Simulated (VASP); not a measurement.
Input of a VASP 6.6.1 run:

INCAR

```
SYSTEM = CsHgBr3
ALGO = Normal ; EDIFF = 1E-7
ENCUT = 520 ; GGA = PS
ISIF = 2 ; ISMEAR = 0
LASPH = .TRUE. ; LCHARG = .FALSE.
LREAL = .FALSE. ; LWAVE = .FALSE.
NBANDS = 29 ; NELM = 100
PREC = Accurate ; SIGMA = 0.15
```

File KPOINTS:

```
k-points
0
G
  8 8 8
  0 0 0
```

File POSCAR:

```
CsHgBr3
1.0
    5.7700000000      0.0000000000      0.0000000000
    0.0000000000      5.7700000000      0.0000000000
    0.0000000000      0.0000000000      5.7700000000
Cs Hg Br
1 1 3
Direct
    0.0000000000      0.0000000000      0.0000000000
    0.5000000000      0.5000000000      0.5000000000
    0.0000000000      0.5000000000      0.4480069324
    0.5000000000      0.0000000000      0.4480069324
    0.5000000000      0.5000000000     -0.0519930676
```

Potentials or basis: VASP PAW PBE potentials, release 64 (Cs_sv, Hg, Br).

Launch:

```bash
$ cat potpaw_PBE.64/Cs_sv/POTCAR potpaw_PBE.64/Hg/POTCAR potpaw_PBE.64/Br/POTCAR > POTCAR
$ mpirun -np 1 vasp_std > vasp.out
```

(1) Estimate the pressure.

(2) Predict the largest force.

(3) What does it give for the band gap on the k mesh?

## Answers

(1) -1.9 GPa.

(2) 0.615 eV/Å.

(3) none (metal or under the smearing width).

Caveat: the PAW data sets were made with another functional, which shifts forces and pressure a little.

The PBEsol single point behind this (5 atoms in its input) took 3.9 min on one MPI rank of Intel Xeon 6975P-C (Granite Rapids). The host was shared, so the time is rough.
